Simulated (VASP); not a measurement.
# YSi2Ir2: structure and properties in VASP, part 3 of 4

How well does r2SCAN reproduce what experiment finds for YSi2Ir2? The cell is relaxed first, and properties follow on it. The start is a computed cell from the Materials Project.

VASP 6.6.1; r2SCAN; plane waves and PAW (Y_sv, Si, Ir).

Still holding for the runs below: This run has no spin polarisation. Its electron count is odd, so without a moment it is a metal by construction.

So far. Step 3 (Density, ELF and potential (r2SCAN)): In this run the pressure is -0.05 GPa, small enough to go on. Step 4 (Band structure (r2SCAN)): There is no gap at this level. The relaxed cell has a = 4.071, c = 9.920 Å (conventional setting).

## (5) Density of states (r2SCAN)

Here the states are counted by energy and projected on the atoms. The mesh is finer than in the run before.

Contents of INCAR:

```
SYSTEM = YSi2Ir2
PREC = Accurate
ENCUT = 400
EDIFF = 1E-06
NELM = 100
ISMEAR = -5
SIGMA = 0.2
LREAL = .FALSE.
ALGO = Normal
METAGGA = R2SCAN
LASPH = .TRUE.
NBANDS = 33
LORBIT = 11
LWAVE = .FALSE.
LCHARG = .FALSE.
KPAR = 4
NEDOS = 2001
```

Contents of POSCAR:

```
YSi2Ir2
1.0
   -4.0714736863      0.0000000000      0.0000000000
    0.0000000000      4.0714736863      0.0000000000
    2.0357368432     -2.0357368432     -4.9598065908
Y Si Ir
1 2 2
Direct
    0.0000000000      0.0000000000      0.0000000000
    0.3777502069      0.3777502069      0.7555004138
    0.6222497931      0.6222497931      0.2444995862
    0.7500000000      0.2500000000      0.5000000000
    0.2500000000      0.7500000000      0.5000000000
```

Contents of KPOINTS:

```
Automatic mesh
0
Gamma
11 11 11
0 0 0
```

PAW data sets: Y_sv, Si and Ir (PBE family, release 64).

The run is started by

```
> mpirun -np 4 vasp_std
```

The log of the run:

```text
[... set-up lines as in an earlier step ...]
 entering main loop
       N       E                     dE             d eps       ncg     rms          rms(c)
DAV:   1     0.911626420510E+02    0.91163E+02   -0.14087E+04  8316   0.888E+02
DAV:   2    -0.145155028623E+03   -0.23632E+03   -0.21176E+03  8530   0.258E+02
DAV:   3    -0.157830546012E+03   -0.12676E+02   -0.12339E+02 11561   0.594E+01
DAV:   4    -0.158308966788E+03   -0.47842E+00   -0.47421E+00 11965   0.101E+01
DAV:   5    -0.158315247476E+03   -0.62807E-02   -0.62733E-02 11250   0.108E+00    0.384E+01
DAV:   6    -0.149010973861E+03    0.93043E+01   -0.73637E+00 12312   0.228E+01    0.172E+01
DAV:   7    -0.148614659071E+03    0.39631E+00   -0.24716E+00 11171   0.123E+01    0.130E+01
DAV:   8    -0.148540215732E+03    0.74443E-01   -0.35575E-01 11108   0.502E+00    0.449E+00
DAV:   9    -0.148522248061E+03    0.17968E-01   -0.15517E-01 11457   0.285E+00    0.146E+00
DAV:  10    -0.148514513250E+03    0.77348E-02   -0.34149E-02 10791   0.159E+00    0.284E-01
DAV:  11    -0.148514673855E+03   -0.16061E-03   -0.12518E-03 10158   0.193E-01    0.809E-02
DAV:  12    -0.148514724740E+03   -0.50885E-04   -0.16870E-04 10410   0.786E-02    0.265E-02
DAV:  13    -0.148514729195E+03   -0.44553E-05   -0.15900E-05 10396   0.213E-02    0.332E-02
DAV:  14    -0.148514723392E+03    0.58038E-05   -0.30953E-06  9872   0.121E-02    0.670E-03
DAV:  15    -0.148514726776E+03   -0.33847E-05   -0.71831E-07  6508   0.437E-03    0.273E-03
DAV:  16    -0.148514726502E+03    0.27387E-06   -0.13514E-07  5259   0.234E-03
   1 F= -.14851473E+03 E0= -.14851473E+03  d E =0.000000E+00
 -----------------------------------------------------------------------------
|                                                                             |
|           W    W    AA    RRRRR   N    N  II  N    N   GGGG   !!!           |
|           W    W   A  A   R    R  NN   N  II  NN   N  G    G  !!!           |
|           W    W  A    A  R    R  N N  N  II  N N  N  G       !!!           |
|           W WW W  AAAAAA  RRRRR   N  N N  II  N  N N  G  GGG   !            |
|           WW  WW  A    A  R   R   N   NN  II  N   NN  G    G                |
|           W    W  A    A  R    R  N    N  II  N    N   GGGG   !!!           |
|                                                                             |
|     Tetrahedron method does not include variations of the Fermi             |
|     occupations, so forces and stress will be inaccurate. We suggest        |
|     using a different smearing scheme ISMEAR = 1 or 2 for metals in         |
|     relaxations.                                                            |
|                                                                             |
 -----------------------------------------------------------------------------
```

Run time: 4.5 min. Hardware: 4 MPI ranks of AMD EPYC 7R43, shared host; peak memory 1.3 GiB.

OUTCAR, selected parts (step 5):

```text
   k-points           NKPTS =    126   k-points in BZ     NKDIM =    126   number of bands    NBANDS=     33

   NELECT =      37.0000    total number of electrons

 E-fermi :   8.3463

 k-point     1 :       0.0000    0.0000    0.0000
  band No.  band energies     occupation
    ...
     15       6.1079      2.00000
     16       7.0351      2.00000
     17       7.1004      2.00000
     18       7.1004      2.00000
     19       7.7297      2.00000
     20       9.0549      0.00000
     21      10.7174      0.00000
     22      10.7174      0.00000
     23      11.2301      0.00000
     24      12.2611      0.00000
    ...

  Total       -0.0830852     -0.0830852      0.0626111      0.0000000      0.0000000     -0.0000000
  in kB       -1.6190729     -1.6190729      1.2200964      0.0000000      0.0000000     -0.0000000
  external PRESSURE =      -0.6726831 kB  Pullay stress =       0.0000000 kB

 POSITION                                       TOTAL-FORCE (eV/Angst)
 -----------------------------------------------------------------------------------
      0.00000      0.00000      0.00000         0.000000     -0.000000      0.000000
      0.00000     -0.00000     -3.74714         0.000000     -0.000000     -0.020940
     -2.03574      2.03574     -1.21267        -0.000000      0.000000      0.020940
     -2.03574     -0.00000     -2.47990         0.000000      0.000000     -0.000000
      0.00000      2.03574     -2.47990        -0.000000      0.000000      0.000000
 -----------------------------------------------------------------------------------
    total drift:                                0.000000     -0.000000     -0.000000

  FREE ENERGIE OF THE ION-ELECTRON SYSTEM (eV)
  ---------------------------------------------------
  free  energy   TOTEN  =      -148.5147265024 eV

  energy  without entropy=     -148.5147265024  energy(sigma->0) =     -148.51472650

[... 6 parts as in an earlier step ...]

[... 10 further parts left out ...]
```

With tetrahedra the forces and stress of a metal are not exact derivatives of the energy.

This step gave:

| Property | Result |
| --- | --- |
| SCF cycles | 16 |
| irreducible k-points | 126 |
| free energy (TOTEN) | -148.5147 eV |
| Fermi energy | 8.346 eV |
| pressure | -0.06727 GPa |
| DOS at the Fermi level | 2.271 states/eV/cell |

The density of states has structure finer than the step of the table below, so its rows give means over 1 eV, whole bins alone (the curve runs from -12.0 to 4.81 eV). Peaks (eV: height): total -4.4: 7.95, -3.7: 5.64, -3.1: 5.53, -2.7: 5.61; Ir d -4.4: 4.61, -3.1: 3.59, -2.7: 4.11, -2.1: 3.59; Y d 2.2: 0.800, 4.4: 2.29; Ir p -4.4: 0.482, -3.7: 0.292, -2.1: 0.291, -1.4: 0.331; Si p -6.1: 0.469, -5.5: 0.571, -4.5: 0.606, -3.7: 0.332.

States under -12.0 eV and over 4.8 eV are left out. The density of states by energy, zero at the Fermi level; means over each step; 7 of 9 lines; values in states/eV/cell:

| energy (eV) | total | Ir d | Y d | Ir p | Si p | Y p | Ir s |
| --- | --- | --- | --- | --- | --- | --- | --- |
| -11 | 1.26 | 0.0847 | 0.00829 | 0.0574 | 0.00959 | 0.0318 | 0.193 |
| -10 | 1.02 | 0.137 | 0.0166 | 0.0611 | 0.0188 | 0.0133 | 0.100 |
| -9 | 1.32 | 0.294 | 0.0162 | 0.113 | 0.0444 | 0.00388 | 0.128 |
| -8 | 0.0679 | 0.0181 | 3.9e-4 | 0.00675 | 0.00228 | 9.8e-5 | 0.00318 |
| -7 | 2.08 | 0.700 | 0.0331 | 0.0437 | 0.252 | 0.0314 | 0.337 |
| -6 | 2.70 | 1.30 | 0.0420 | 0.0860 | 0.312 | 0.0424 | 0.175 |
| -5 | 4.65 | 2.65 | 0.108 | 0.176 | 0.441 | 0.0830 | 0.123 |
| -4 | 4.79 | 2.81 | 0.120 | 0.272 | 0.323 | 0.103 | 0.0648 |
| -3 | 4.71 | 3.14 | 0.119 | 0.224 | 0.220 | 0.0647 | 0.0508 |
| -2 | 3.20 | 2.13 | 0.114 | 0.202 | 0.110 | 0.0554 | 0.0202 |
| -1 | 2.13 | 0.861 | 0.250 | 0.187 | 0.0956 | 0.0635 | 0.0333 |
| 0 | 1.43 | 0.467 | 0.239 | 0.110 | 0.0841 | 0.0383 | 0.0181 |
| 1 | 2.67 | 1.32 | 0.401 | 0.117 | 0.157 | 0.0397 | 0.0531 |
| 2 | 1.65 | 0.468 | 0.508 | 0.0980 | 0.0837 | 0.0153 | 0.0287 |
| 3 | 2.36 | 0.331 | 0.906 | 0.0933 | 0.0927 | 0.0286 | 0.102 |
| 4 | 3.59 | 0.384 | 1.74 | 0.111 | 0.150 | 0.0612 | 0.125 |

The finer mesh and the other smearing move the Fermi level by +0.01 eV from the 7×7×7 run, a small shift, which tests the Fermi level alone. Of the states within 0.3 eV of the Fermi level, the largest shares in the PAW spheres are Ir d 32 %, Y d 17 % and Ir p 8 %. The rest lies in smaller channels or between the spheres.

## (6) Electric field gradients (r2SCAN)

Field gradients probe how far the charge around each nucleus departs from cubic symmetry; LASPH keeps the non-spherical terms inside the spheres.

Contents of INCAR:

```
SYSTEM = YSi2Ir2
PREC = Accurate
ENCUT = 400
EDIFF = 1E-07
NELM = 100
ISMEAR = 1
SIGMA = 0.2
LREAL = .FALSE.
ALGO = Normal
METAGGA = R2SCAN
LASPH = .TRUE.
NBANDS = 24
LORBIT = 11
LWAVE = .FALSE.
LCHARG = .FALSE.
KPAR = 4
LEFG = .TRUE.
```

POSCAR is that of step 5.

Contents of KPOINTS:

```
Automatic mesh
0
Gamma
7 7 7
0 0 0
```

The run is started by

```
> mpirun -np 4 vasp_std
```

The log of the run:

```text
[... set-up lines as in an earlier step ...]
 entering main loop
       N       E                     dE             d eps       ncg     rms          rms(c)
[... 2 cycles as in an earlier step ...]
DAV:   3    -0.157493429430E+03   -0.17998E+02   -0.17655E+02  2816   0.804E+01
DAV:   4    -0.158292701502E+03   -0.79927E+00   -0.79643E+00  3112   0.174E+01
[... 1 cycle as in an earlier step ...]
DAV:   6    -0.149006776064E+03    0.93005E+01   -0.13145E+01  3176   0.313E+01    0.167E+01
[... 2 cycles as in an earlier step ...]
DAV:   9    -0.148508281651E+03    0.23719E-01   -0.33596E-01  2904   0.429E+00    0.927E-01
[... 1 cycle as in an earlier step ...]
DAV:  11    -0.148501981150E+03   -0.15673E-03   -0.13507E-03  2416   0.245E-01    0.149E-01
DAV:  12    -0.148502024629E+03   -0.43479E-04   -0.23176E-04  2536   0.101E-01    0.246E-02
DAV:  13    -0.148502028229E+03   -0.35998E-05   -0.19223E-05  2880   0.262E-02    0.379E-02
DAV:  14    -0.148502029570E+03   -0.13411E-05   -0.38211E-06  2584   0.142E-02    0.628E-03
DAV:  15    -0.148502029887E+03   -0.31721E-06   -0.98936E-07  2824   0.814E-03    0.253E-03
DAV:  16    -0.148502029994E+03   -0.10624E-06   -0.90719E-08  1752   0.199E-03    0.103E-03
DAV:  17    -0.148502029972E+03    0.21418E-07   -0.21703E-08  1568   0.953E-04
ion   1
     0.0000000    -0.0000000     0.0000000    -0.0322455    -0.0000000    -0.0000000
     0.0000519    -0.0000000     0.0000000    -0.0322455    -0.0000000    -0.0000000
     0.0000714    -0.0000000     0.0000000    -0.0322455    -0.0000000    -0.0000000
     0.0000984    -0.0000000     0.0000000    -0.0322455    -0.0000000    -0.0000000
     0.0001355    -0.0000000     0.0000000    -0.0322455    -0.0000000    -0.0000000

     0.0000000    -0.0000000     0.0000001    30.5787302    -0.0000001    -0.0000000
     0.0000519    -0.0000000     0.0000001    30.5766878    -0.0000001    -0.0000000
     0.0000714    -0.0000000     0.0000001    30.5755837    -0.0000001    -0.0000000
     0.0000984    -0.0000000     0.0000001    30.5738179    -0.0000001    -0.0000000
     0.0001355    -0.0000000     0.0000001    30.5710076    -0.0000001    -0.0000000

ion   2
     0.0000000     0.0000000     0.0000000     0.2289493    -0.0000000     0.0000000
     0.0000353     0.0000000     0.0000000     0.2289493    -0.0000000     0.0000000
     0.0000487     0.0000000     0.0000000     0.2289493    -0.0000000     0.0000000
     0.0000670     0.0000000     0.0000000     0.2289493    -0.0000000     0.0000000
     0.0000923     0.0000000     0.0000000     0.2289493    -0.0000000     0.0000000

     0.0000000     0.0000000     0.0000000    -1.2147876    -0.0000000     0.0000000
     0.0000353     0.0000000     0.0000000    -1.2147848    -0.0000000     0.0000000
     0.0000487     0.0000000     0.0000000    -1.2147831    -0.0000000     0.0000000
     0.0000670     0.0000000     0.0000000    -1.2147802    -0.0000000     0.0000000
     0.0000923     0.0000000     0.0000000    -1.2147754    -0.0000000     0.0000000

ion   3
     0.0000000     0.0000000     0.0000000     0.2289493    -0.0000000     0.0000000
     0.0000353     0.0000000     0.0000000     0.2289493    -0.0000000     0.0000000
     0.0000487     0.0000000     0.0000000     0.2289493    -0.0000000     0.0000000
     0.0000670     0.0000000     0.0000000     0.2289493    -0.0000000     0.0000000
     0.0000923     0.0000000     0.0000000     0.2289493    -0.0000000     0.0000000

     0.0000000     0.0000000     0.0000000    -1.2147876    -0.0000000     0.0000000
     0.0000353     0.0000000     0.0000000    -1.2147848    -0.0000000     0.0000000
     0.0000487     0.0000000     0.0000000    -1.2147831    -0.0000000     0.0000000
     0.0000670     0.0000000     0.0000000    -1.2147802    -0.0000000     0.0000000
     0.0000923     0.0000000     0.0000000    -1.2147754    -0.0000000     0.0000000

ion   4
     0.0000000    -0.0000000     0.0000000     4.5760151    -0.0000000    -0.0000000
     0.0000671    -0.0000000     0.0000000     4.5760151    -0.0000000    -0.0000000
     0.0000924    -0.0000000     0.0000000     4.5760150    -0.0000000    -0.0000000
     0.0001272    -0.0000000     0.0000000     4.5760150    -0.0000000    -0.0000000
     0.0001752    -0.0000000     0.0000000     4.5760148    -0.0000000    -0.0000000

     0.0000000    -0.0000000     0.0000000   -16.9778655    -0.0000000    -0.0000000
     0.0000671    -0.0000000     0.0000000   -16.7740709    -0.0000000    -0.0000000
     0.0000924    -0.0000000     0.0000000   -16.6725072    -0.0000000    -0.0000000
     0.0001272    -0.0000000     0.0000000   -16.5149469    -0.0000000    -0.0000000
     0.0001752    -0.0000000     0.0000000   -16.2715902    -0.0000000    -0.0000000

ion   5
     0.0000000    -0.0000000     0.0000000     4.5760151    -0.0000000    -0.0000000
     0.0000671    -0.0000000     0.0000000     4.5760151    -0.0000000    -0.0000000
     0.0000924    -0.0000000     0.0000000     4.5760150    -0.0000000    -0.0000000
     0.0001272    -0.0000000     0.0000000     4.5760150    -0.0000000    -0.0000000
     0.0001752    -0.0000000     0.0000000     4.5760148    -0.0000000    -0.0000000

     0.0000000    -0.0000000     0.0000000   -16.9778655    -0.0000000     0.0000000
     0.0000671    -0.0000000     0.0000000   -16.7740709    -0.0000000     0.0000000
     0.0000924    -0.0000000     0.0000000   -16.6725072    -0.0000000     0.0000000
     0.0001272    -0.0000000     0.0000000   -16.5149469    -0.0000000     0.0000000
     0.0001752    -0.0000000     0.0000000   -16.2715902    -0.0000000     0.0000000

   1 F= -.14850203E+03 E0= -.14850031E+03  d E =-.517068E-02
```

It took 78 s on 4 MPI ranks; peak memory 0.75 GiB.

OUTCAR, selected parts (step 6):

```text
   NELECT =      37.0000    total number of electrons

 E-fermi :   8.3352

 k-point     1 :       0.0000    0.0000    0.0000
  band No.  band energies     occupation
    ...
     15       6.1052      2.00000
     16       7.0409      2.00000
     17       7.1025      2.00000
     18       7.1025      2.00000
     19       7.7277      2.00015
     20       9.0615     -0.00000
     21      10.7134     -0.00000
     22      10.7134     -0.00000
     23      11.2276     -0.00000
     24      12.2626     -0.00000

  Total       -0.0288683     -0.0288683     -0.0173986      0.0000000     -0.0000000      0.0000000
  in kB       -0.5625534     -0.5625534     -0.3390442      0.0000000     -0.0000000      0.0000000
  external PRESSURE =      -0.4880503 kB  Pullay stress =       0.0000000 kB

 POSITION                                       TOTAL-FORCE (eV/Angst)
 -----------------------------------------------------------------------------------
      0.00000      0.00000      0.00000         0.000000      0.000000      0.000000
      0.00000     -0.00000     -3.74714        -0.000000      0.000000      0.007572
     -2.03574      2.03574     -1.21267         0.000000     -0.000000     -0.007572
     -2.03574     -0.00000     -2.47990         0.000000      0.000000     -0.000000
      0.00000      2.03574     -2.47990         0.000000      0.000000      0.000000
 -----------------------------------------------------------------------------------
    total drift:                                0.000000     -0.000000     -0.000000

  FREE ENERGIE OF THE ION-ELECTRON SYSTEM (eV)
  ---------------------------------------------------
  free  energy   TOTEN  =      -148.5020299723 eV

  energy  without entropy=     -148.4968592887  energy(sigma->0) =     -148.50030641

 Electric field gradients after diagonalization (V/A^2)
 (convention: |V_zz| > |V_xx| > |V_yy|)
----------------------------------------------------------------------
 ion       V_xx      V_yy      V_zz     asymmetry (V_yy - V_xx)/ V_zz
----------------------------------------------------------------------
   1      19.099    19.099   -38.198       0.000
   2      -0.984    -0.984     1.969       0.000
   3      -0.984    -0.984     1.969       0.000
   4     -10.784   -10.784    21.567       0.000
   5     -10.784   -10.784    21.567       0.000
----------------------------------------------------------------------

[... 9 parts as in an earlier step ...]

[... 8 further parts left out ...]
```

This step gave:

```yaml
scf_cycles: 17
bands: 24
irreducible_k_points: 40
free_energy_toten: -148.5020 eV
fermi_energy: 8.335 eV
pressure: -0.04881 GPa
```

Electric field gradients, by row:

| atom | Vxx (V/Å²) | Vyy (V/Å²) | Vzz (V/Å²) | asymmetry |
| --- | --- | --- | --- | --- |
| Y1 | 19.1 | 19.1 | -38.2 | 0 |
| Si2 | -0.984 | -0.984 | 1.969 | 0 |
| Si3 | -0.984 | -0.984 | 1.969 | 0 |
| Ir4 | -10.78 | -10.78 | 21.57 | 0 |
| Ir5 | -10.78 | -10.78 | 21.57 | 0 |

The largest gradient, -38.20 V/Å², sits on Y1; the stable nuclei of Y have no quadrupole moment in their ground state, so NMR and NQR don't see it.

(Continued in part 4 of 4.)

[Lines on the potential files, build, host, timing and source positions are cut from VASP's logs without a mark.]

[Logs are printed without paths, hosts, clocks, repeated set-up lines and the standing remarks that a program may print on its own settings, such as how far it seeks lower states.]

[Hosts, paths, dates, database ids (printed as entryN), source tags and the programs' standing remarks are cut or masked in the printed files.]

[A measured line is paired with the nearest computed mode of its activity, which favours agreement.]

[In band tables of VASP the shares of atoms and orbitals are scaled to a sum of 1 inside the atoms' spheres.]
